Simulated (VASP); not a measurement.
# GaAs (F-43m) in VASP: further runs

The runs below take GaAs through xc static, with LDA (VWN5).

All numbers are computed with VASP 6.6.1; they aren't measurements. Logs are shortened: lines on timing, memory, paths and dates and some standing lists are left out, and cuts for length are marked.

**1. The undisturbed crystal**

Symmetry: F-43m, No. 216, cubic system. The conventional cell has a = 5.654 Å, b = 5.654 Å, c = 5.654 Å, α = 90.00°, β = 90.00°, γ = 90.00°. As (site symmetry -43m) is surrounded by 4 Ga at 2.45 Å. Ga (site symmetry -43m) has 4 As at 2.45 Å as nearest neighbours.

**2. Xc static, LDA (VWN5) (ALGO and mixing = All; last atom moved by 0.05 Å along a1+a2+a3)**

POSCAR.step1

```
GaAs
1.0
    0.0000000000      2.8548404342      2.8548404342
    2.8548404342      0.0000000000      2.8548404342
    2.8548404342      2.8548404342      0.0000000000
As Ga
1 1
Direct
    0.7500000000      0.7500000000      0.7500000000
    0.0000000000      0.0000000000      0.0000000000
```

POSCAR.step2

```
GaAs
1.0
    0.0000000000      2.8268500000      2.8268500000
    2.8268500000      0.0000000000      2.8268500000
    2.8268500000      2.8268500000      0.0000000000
As Ga
1 1
Direct
    0.7500000000      0.7500000000      0.7500000000
    0.0051059500      0.0051059500      0.0051059500
```

INCAR

```
SYSTEM = GaAs
PREC = Normal
ENCUT = 520
EDIFF = 1E-6
ISMEAR = 0
SIGMA = 0.02
LREAL = .False.
LASPH = .False.
GGA_COMPAT = .False.
ALGO = All
NELM = 150
ISIF = 2
LWAVE = .False.
LCHARG = .False.
GGA = VW
NBANDS = 16
KPAR = 2
```

KPOINTS

```
Automatic mesh
0
Gamma
  7 7 7
  0 0 0
```

Potentials or basis: VASP PAW LDA potentials, release 64 (As, Ga_d).

The run is started by

```bash
$ cat potpaw_LDA.64/As/POTCAR potpaw_LDA.64/Ga_d/POTCAR > POTCAR
$ cp POSCAR.step1 POSCAR
$ mpirun -np 2 vasp_std > vasp.out
$ rm WAVECAR CHG
$ cp POSCAR.step2 POSCAR
$ mpirun -np 2 vasp_std > vasp.out
```

OUTCAR:

```text
SYSTEM = GaAs
   PREC = Normal
   ENCUT = 520
   EDIFF = 1E-6
   ISMEAR = 0
   LREAL = .False.
   LASPH = .False.
   NELM = 150
   ISIF = 2
   GGA = VW

 Found     44 irreducible k-points:

 Following reciprocal coordinates:
            Coordinates               Weight
  0.000000  0.000000  0.000000      1.000000
  0.142857  0.000000  0.000000      6.000000
  0.142857  0.142857  0.142857      2.000000
  0.285714  0.000000  0.000000      6.000000
  0.285714  0.285714  0.285714      2.000000
  0.428571  0.000000  0.000000      6.000000
   k-points           NKPTS =     44   k-points in BZ     NKDIM =     44   number of bands    NBANDS=     16
   number of dos      NEDOS =    301   number of ions     NIONS =      2
   total plane-waves  NPLWV =  13824
   dimension x,y,z NGX =    24 NGY =   24 NGZ =   24
   dimension x,y,z NGXF=    48 NGYF=   48 NGZF=   48
   ions per type =               1   1
   NGX,Y,Z   is equivalent  to a cutoff of   9.98,  9.98,  9.98 a.u.
   NGXF,Y,Z  is equivalent  to a cutoff of  19.96, 19.96, 19.96 a.u.
 SYSTEM =  GaAs
   PREC   = normal    normal or accurate (medium, high low for compatibility)
   ISTART =      0    job   : 0-new  1-cont  2-samecut
   ICHARG =      2    charge: 1-file 2-atom 10-const
   ISPIN  =      1    spin polarized calculation?
   LNONCOLLINEAR =      F non collinear calculations
   LSORBIT =      F    spin-orbit coupling
   LASPH  =      F    aspherical Exc in radial PAW
   ENCUT  =  520.0 eV  38.22 Ry    6.18 a.u.   7.43  7.43  7.43*2*pi/ulx,y,z
   NELM   =    150;   NELMIN=  2; NELMDL= -5     # of ELM steps
   EDIFF  = 0.1E-05   stopping-criterion for ELM
   LREAL  =      F    real-space projection
   EDIFFG = 0.1E-04   stopping-criterion for IOM
   NSW    =      0    number of steps for IOM
   IBRION =     -1    ionic relax: 0-MD 1-quasi-New 2-CG
   NFREE  =      0    steps in history (QN), initial steepest desc. (CG)
   ISIF   =      2    stress and relaxation
   ISYM   =      2    0-nonsym 1-usesym 2-fastsym
   POTIM  = 0.5000    time-step for ionic-motion
   TEBEG  =    0.0;   TEEND  =   0.0 temperature during run

   SCALEE = 1.0000    scale energy and forces
   PSTRESS=    0.0 pullay stress
   NELECT =      18.0000    total number of electrons
   NUPDOWN=      -1.0000    fix difference up-down
   EMIN   =  10.00;   EMAX   =-10.00  energy-range for DOS
   EFERMI =   0.00;   METHOD = LEGACY
   ISMEAR =     0;   SIGMA  =   0.02  broadening in eV -4-tet -1-fermi 0-gaus
   EFERMI_NEDOS =   21; number of points for ismear=-14 and -15
   IALGO  =     58    algorithm
   IMIX   =      4    mixing-type and parameters
     AMIX     =   0.40;   BMIX     =  1.00
     AMIX_MAG =   1.60;   BMIX_MAG =  1.00
  volume/ion in A,a.u.               =      22.59       152.44
  Fermi-wavevector in a.u.,A,eV,Ry     =   1.204628  2.276417 19.743799  1.451128
  Thomas-Fermi vector in A             =   2.340347
   LORBIT       =      0    0 simple, 1 ext, 2 COOP (PROOUT), +10 PAW based schemes
   GGA     = VW    functional components
   LHFCALC =     F    Hartree Fock is set to
   AEXX    =    0.0000 exact exchange contribution
   IVDW    =     0    specifies the selected vdW correction
   LEPSILON=     F    determine dielectric tensor
   LRPA    =     F    only Hartree local field effects (RPA)

   CSHIFT  =0.1000    complex shift for real part using Kramers Kronig

   OMEGAMAX=  -1.0    maximum frequency
 non-spin polarized calculation
 Gauss-broadening in eV      SIGMA  =   0.02
  energy-cutoff  :      520.00
  volume of cell :       45.18
 maximum number of plane-waves:      1243
   NGX = 15   NGY = 15   NGZ = 15

 number of electron      17.9999996 magnetization

 Free energy of the ion-electron system (eV)
  ---------------------------------------------------
  ext. energy  EPLUGINS =         0.00000000
  ---------------------------------------------------
  free energy    TOTEN  =        -9.51598632 eV

  energy without entropy =       -9.51598631  energy(sigma->0) =       -9.51598631

 E-fermi :   4.0187     XC(G=0):  -9.9044

 val. band max:        3.9611886040   @ k =   0.0000   0.0000   0.0000
 cond. band min:       4.0758483751   @ k =   0.0000   0.0000   0.0000
 fundamental gap:      0.1146597711
 Fermi energy:         4.0187350720

 k-point     1 :       0.0000    0.0000    0.0000
  band No.  band energies     occupation
      1     -11.1639      2.00000
      2     -11.1639      2.00000
      3     -11.1563      2.00000
      4     -11.0830      2.00000
      5     -11.0830      2.00000
      6      -8.9917      2.00000
      7       3.7005      2.00000
      8       3.7005      2.00000
      9       3.9612      1.99995
     10       4.0758      0.00005
     11       7.3572      0.00000
     12       7.5268      0.00000
     13       7.5268      0.00000
     14      11.1215      0.00000
     15      13.9714      0.00000
     16      13.9714      0.00000

 k-point     2 :       0.1429    0.0000    0.0000
  band No.  band energies     occupation
      1     -11.1803      2.00000
      2     -11.1590      2.00000
      3     -11.1514      2.00000
      4     -11.0833      2.00000
      5     -11.0832      2.00000
      6      -8.7549      2.00000
      7       1.3831      2.00000
      8       3.3969      2.00000
      9       3.6289      2.00000
     10       5.2894      0.00000
     11       7.7796      0.00000
     12       7.9938      0.00000
     13       8.0911      0.00000
     14      12.2848      0.00000
     15      12.9317      0.00000
     16      12.9425      0.00000

 k-point     3 :       0.1429    0.1429    0.1429
  band No.  band energies     occupation
      1     -11.1732      2.00000
      2     -11.1598      2.00000
      3     -11.1598      2.00000
      4     -11.0830      2.00000
      5     -11.0830      2.00000
      6      -8.7593      2.00000
      7       1.5613      2.00000
      8       3.4250      2.00000
      9       3.4250      2.00000
     10       5.1974      0.00000
     11       7.9194      0.00000
     12       7.9194      0.00000
     13       8.0769      0.00000
     14      12.2891      0.00000
     15      12.9959      0.00000
     16      12.9959      0.00000

 k-point     4 :       0.2857    0.0000    0.0000
  band No.  band energies     occupation
      1     -11.2127      2.00000
      2     -11.1492      2.00000
      3     -11.1431      2.00000
      4     -11.0827      2.00000
      5     -11.0822      2.00000
      6      -8.1089      2.00000
      7      -1.0249      2.00000
      8       2.8871      2.00000
      9       3.1249      2.00000
     10       5.0197      0.00000
     11       8.2628      0.00000
     12       8.5737      0.00000
     13      10.1688      0.00000
     14      12.4323      0.00000
     15      12.9203      0.00000
     16      13.0245      0.00000

 k-point     5 :       0.2857    0.2857    0.2857
  band No.  band energies     occupation
      1     -11.2073      2.00000
      2     -11.1520      2.00000
      3     -11.1520      2.00000
      4     -11.0818      2.00000
      5     -11.0818      2.00000
      6      -8.1320      2.00000
      7      -0.8249      2.00000
      8       2.9549      2.00000
      9       2.9549      2.00000
     10       4.8659      0.00000
     11       8.3592      0.00000
     12       8.3592      0.00000
     13      10.1953      0.00000
     14      12.3994      0.00000
     15      13.0864      0.00000
     16      13.0864      0.00000

 k-point     6 :       0.4286    0.0000    0.0000
  band No.  band energies     occupation
      1     -11.2360      2.00000
      2     -11.1431      2.00000
      3     -11.1383      2.00000
      4     -11.0805      2.00000
      5     -11.0795      2.00000
      6      -7.3628      2.00000
      7      -2.7052      2.00000
      8       2.5713      2.00000
      9       2.8177      2.00000
     10       4.7121      0.00000
     11       8.2407      0.00000
     12       8.5965      0.00000
     13      11.3911      0.00000
     14      13.2539      0.00000
     15      14.6565      0.00000
     16      14.8087      0.00000

 [... further k-points ...]
[... 5 lines left out ...]
  --------------------------------------------------------------------------------------
  -------------------------------------------------------------------------------------
  Total       -0.5001447     -0.5001447     -0.5001447     -0.1716596     -0.1716596     -0.1716596
  in kB      -17.7365010    -17.7365010    -17.7365010     -6.0875202     -6.0875202     -6.0875202
  external PRESSURE =     -17.7365010 kB  Pullay stress =       0.0000000 kB

 VOLUME and BASIS-vectors are now :
 -----------------------------------------------------------------------------
  energy-cutoff  :      520.00
  volume of cell :       45.18
      direct lattice vectors                 reciprocal lattice vectors
     0.000000000  2.826850000  2.826850000    -0.176875321  0.176875321  0.176875321
     2.826850000  0.000000000  2.826850000     0.176875321 -0.176875321  0.176875321
     2.826850000  2.826850000  0.000000000     0.176875321  0.176875321 -0.176875321

 POSITION                                       TOTAL-FORCE (eV/Angst)
 -----------------------------------------------------------------------------------
      4.24027      4.24027      4.24027         0.241016      0.241016      0.241016
      0.02887      0.02887      0.02887        -0.241016     -0.241016     -0.241016
 -----------------------------------------------------------------------------------
    total drift:                               -0.000091     -0.000091     -0.000092

  FREE ENERGIE OF THE ION-ELECTRON SYSTEM (eV)
  ---------------------------------------------------
  free  energy   TOTEN  =        -9.5159863227 eV

  energy  without entropy=       -9.5159863053  energy(sigma->0) =       -9.51598631
```

Wall time 10 s (2 MPI ranks of Intel Xeon 6975P-C (Granite Rapids), shared host); peak memory 0.16 GiB.

Results:

- Free energy: -9.5160 eV
- Pressure: -1.8 GPa
- Largest force: 0.417 eV/Å
- Band gap on the k mesh: 0.11 eV, direct

Forces on the atoms (eV/Å):
```
As   0.241  0.241  0.241
Ga  -0.241 -0.241 -0.241
```

Caveat: an odd mesh through Γ misses points on the zone boundary, where band edges often lie.

**3. Xc static, LDA (VWN5) (ALGO and mixing = Damped, TIME 0.4; last atom moved by 0.05 Å along a1+a2+a3)**

POSCAR.step1 is that of step 2.

POSCAR.step2 is that of step 2.

INCAR, as its differences from that of step 2:

```diff
@@ -9,3 +9,3 @@
 GGA_COMPAT = .False.
-ALGO = All
+ALGO = Damped
 NELM = 150
@@ -17 +17,2 @@
 KPAR = 2
+TIME = 0.4
```

KPOINTS is that of step 2.

Potentials or basis: VASP PAW LDA potentials, release 64 (As, Ga_d).

The run is started by

```bash
$ cat potpaw_LDA.64/As/POTCAR potpaw_LDA.64/Ga_d/POTCAR > POTCAR
$ cp POSCAR.step1 POSCAR
$ mpirun -np 2 vasp_std > vasp.out
$ rm WAVECAR CHG
$ cp POSCAR.step2 POSCAR
$ mpirun -np 2 vasp_std > vasp.out
```

OUTCAR:

```text
SYSTEM = GaAs
   PREC = Normal
   ENCUT = 520
   EDIFF = 1E-6
   ISMEAR = 0
   LREAL = .False.
   LASPH = .False.
   NELM = 150
   ISIF = 2
   GGA = VW

 Found     44 irreducible k-points:

 Following reciprocal coordinates:
            Coordinates               Weight
  0.000000  0.000000  0.000000      1.000000
  0.142857  0.000000  0.000000      6.000000
  0.142857  0.142857  0.142857      2.000000
  0.285714  0.000000  0.000000      6.000000
  0.285714  0.285714  0.285714      2.000000
  0.428571  0.000000  0.000000      6.000000
   k-points           NKPTS =     44   k-points in BZ     NKDIM =     44   number of bands    NBANDS=     16
   number of dos      NEDOS =    301   number of ions     NIONS =      2
   total plane-waves  NPLWV =  13824
   dimension x,y,z NGX =    24 NGY =   24 NGZ =   24
   dimension x,y,z NGXF=    48 NGYF=   48 NGZF=   48
   ions per type =               1   1
   NGX,Y,Z   is equivalent  to a cutoff of   9.98,  9.98,  9.98 a.u.
   NGXF,Y,Z  is equivalent  to a cutoff of  19.96, 19.96, 19.96 a.u.
 SYSTEM =  GaAs
   PREC   = normal    normal or accurate (medium, high low for compatibility)
   ISTART =      0    job   : 0-new  1-cont  2-samecut
   ICHARG =      2    charge: 1-file 2-atom 10-const
   ISPIN  =      1    spin polarized calculation?
   LNONCOLLINEAR =      F non collinear calculations
   LSORBIT =      F    spin-orbit coupling
   LASPH  =      F    aspherical Exc in radial PAW
   ENCUT  =  520.0 eV  38.22 Ry    6.18 a.u.   7.43  7.43  7.43*2*pi/ulx,y,z
   NELM   =    150;   NELMIN=  2; NELMDL= -5     # of ELM steps
   EDIFF  = 0.1E-05   stopping-criterion for ELM
   LREAL  =      F    real-space projection
   EDIFFG = 0.1E-04   stopping-criterion for IOM
   NSW    =      0    number of steps for IOM
   IBRION =     -1    ionic relax: 0-MD 1-quasi-New 2-CG
   NFREE  =      0    steps in history (QN), initial steepest desc. (CG)
   ISIF   =      2    stress and relaxation
   ISYM   =      2    0-nonsym 1-usesym 2-fastsym
   POTIM  = 0.5000    time-step for ionic-motion
   TEBEG  =    0.0;   TEEND  =   0.0 temperature during run

   SCALEE = 1.0000    scale energy and forces
   PSTRESS=    0.0 pullay stress
   NELECT =      18.0000    total number of electrons
   NUPDOWN=      -1.0000    fix difference up-down
   EMIN   =  10.00;   EMAX   =-10.00  energy-range for DOS
   EFERMI =   0.00;   METHOD = LEGACY
   ISMEAR =     0;   SIGMA  =   0.02  broadening in eV -4-tet -1-fermi 0-gaus
   EFERMI_NEDOS =   21; number of points for ismear=-14 and -15
   IALGO  =     53    algorithm
   IMIX   =      4    mixing-type and parameters
     AMIX     =   0.40;   BMIX     =  1.00
     AMIX_MAG =   1.60;   BMIX_MAG =  1.00
  volume/ion in A,a.u.               =      22.59       152.44
  Fermi-wavevector in a.u.,A,eV,Ry     =   1.204628  2.276417 19.743799  1.451128
  Thomas-Fermi vector in A             =   2.340347
   LORBIT       =      0    0 simple, 1 ext, 2 COOP (PROOUT), +10 PAW based schemes
   GGA     = VW    functional components
   LHFCALC =     F    Hartree Fock is set to
   AEXX    =    0.0000 exact exchange contribution
   IVDW    =     0    specifies the selected vdW correction
   LEPSILON=     F    determine dielectric tensor
   LRPA    =     F    only Hartree local field effects (RPA)

   CSHIFT  =0.1000    complex shift for real part using Kramers Kronig

   OMEGAMAX=  -1.0    maximum frequency
 non-spin polarized calculation
 Gauss-broadening in eV      SIGMA  =   0.02
  energy-cutoff  :      520.00
  volume of cell :       45.18
 maximum number of plane-waves:      1243
   NGX = 15   NGY = 15   NGZ = 15

 number of electron      17.9999996 magnetization

 Free energy of the ion-electron system (eV)
  ---------------------------------------------------
  ext. energy  EPLUGINS =         0.00000000
  ---------------------------------------------------
  free energy    TOTEN  =        -9.51598591 eV

  energy without entropy =       -9.51598590  energy(sigma->0) =       -9.51598591

 E-fermi :   4.0182     XC(G=0):  -9.9044

 val. band max:        3.9612963966   @ k =   0.0000   0.0000   0.0000
 cond. band min:       4.0758853212   @ k =   0.0000   0.0000   0.0000
 fundamental gap:      0.1145889246
 Fermi energy:         4.0181862125

 k-point     1 :       0.0000    0.0000    0.0000
  band No.  band energies     occupation
      1     -11.1639      2.00000
      2     -11.1639      2.00000
      3     -11.1563      2.00000
      4     -11.0830      2.00000
      5     -11.0830      2.00000
      6      -8.9916      2.00000
[... 8 lines left out ...]
     15      13.9721      0.00000
     16      14.1465      0.00000

 k-point     2 :       0.1429    0.0000    0.0000
  band No.  band energies     occupation
      1     -11.1803      2.00000
      2     -11.1590      2.00000
      3     -11.1514      2.00000
      4     -11.0833      2.00000
      5     -11.0832      2.00000
      6      -8.7548      2.00000
[... 8 lines left out ...]
     15      12.9405      0.00000
     16      12.9409      0.00000

 k-point     3 :       0.1429    0.1429    0.1429
  band No.  band energies     occupation
      1     -11.1732      2.00000
      2     -11.1598      2.00000
      3     -11.1598      2.00000
      4     -11.0830      2.00000
      5     -11.0830      2.00000
      6      -8.7592      2.00000
[... 8 lines left out ...]
     15      12.9959      0.00000
     16      13.1724      0.00000

 k-point     4 :       0.2857    0.0000    0.0000
  band No.  band energies     occupation
      1     -11.2126      2.00000
      2     -11.1492      2.00000
      3     -11.1430      2.00000
      4     -11.0826      2.00000
      5     -11.0822      2.00000
      6      -8.1088      2.00000
[... 8 lines left out ...]
     15      12.9204      0.00000
     16      13.0249      0.00000

 k-point     5 :       0.2857    0.2857    0.2857
  band No.  band energies     occupation
      1     -11.2072      2.00000
      2     -11.1520      2.00000
      3     -11.1520      2.00000
      4     -11.0818      2.00000
      5     -11.0818      2.00000
      6      -8.1319      2.00000
[... 8 lines left out ...]
     15      13.0864      0.00000
     16      13.0865      0.00000

 k-point     6 :       0.4286    0.0000    0.0000
  band No.  band energies     occupation
      1     -11.2360      2.00000
      2     -11.1431      2.00000
      3     -11.1383      2.00000
      4     -11.0804      2.00000
      5     -11.0795      2.00000
      6      -7.3626      2.00000
[... 8 lines left out ...]
     15      14.6574      0.00000
     16      14.9732      0.00000

 [... further k-points ...]
[... 5 lines left out ...]
  --------------------------------------------------------------------------------------
  -------------------------------------------------------------------------------------
  Total       -0.4994107     -0.4994107     -0.4994107     -0.1716120     -0.1716120     -0.1716120
  in kB      -17.7104723    -17.7104723    -17.7104723     -6.0858308     -6.0858308     -6.0858308
  external PRESSURE =     -17.7104723 kB  Pullay stress =       0.0000000 kB

 VOLUME and BASIS-vectors are now :
 -----------------------------------------------------------------------------
  energy-cutoff  :      520.00
  volume of cell :       45.18
      direct lattice vectors                 reciprocal lattice vectors
     0.000000000  2.826850000  2.826850000    -0.176875321  0.176875321  0.176875321
     2.826850000  0.000000000  2.826850000     0.176875321 -0.176875321  0.176875321
     2.826850000  2.826850000  0.000000000     0.176875321  0.176875321 -0.176875321

 POSITION                                       TOTAL-FORCE (eV/Angst)
 -----------------------------------------------------------------------------------
      4.24027      4.24027      4.24027         0.241046      0.241046      0.241046
      0.02887      0.02887      0.02887        -0.241046     -0.241046     -0.241046
 -----------------------------------------------------------------------------------
    total drift:                               -0.000207     -0.000207     -0.000208

  FREE ENERGIE OF THE ION-ELECTRON SYSTEM (eV)
  ---------------------------------------------------
  free  energy   TOTEN  =        -9.5159859139 eV

  energy  without entropy=       -9.5159858967  energy(sigma->0) =       -9.51598591
```

It took 11 s on 2 MPI ranks of Intel Xeon 6975P-C (Granite Rapids), shared host; peak memory 0.16 GiB.

What came out:

| Quantity | Value |
| --- | --- |
| Free energy | -9.5160 eV |
| Pressure | -1.8 GPa |
| Largest force | 0.418 eV/Å |
| Band gap on the k mesh | 0.11 eV, direct |

Forces on the atoms (eV/Å):
```
As   0.241  0.241  0.241
Ga  -0.241 -0.241 -0.241
```

Caveat: an odd mesh through Γ misses points on the zone boundary, where band edges often lie.
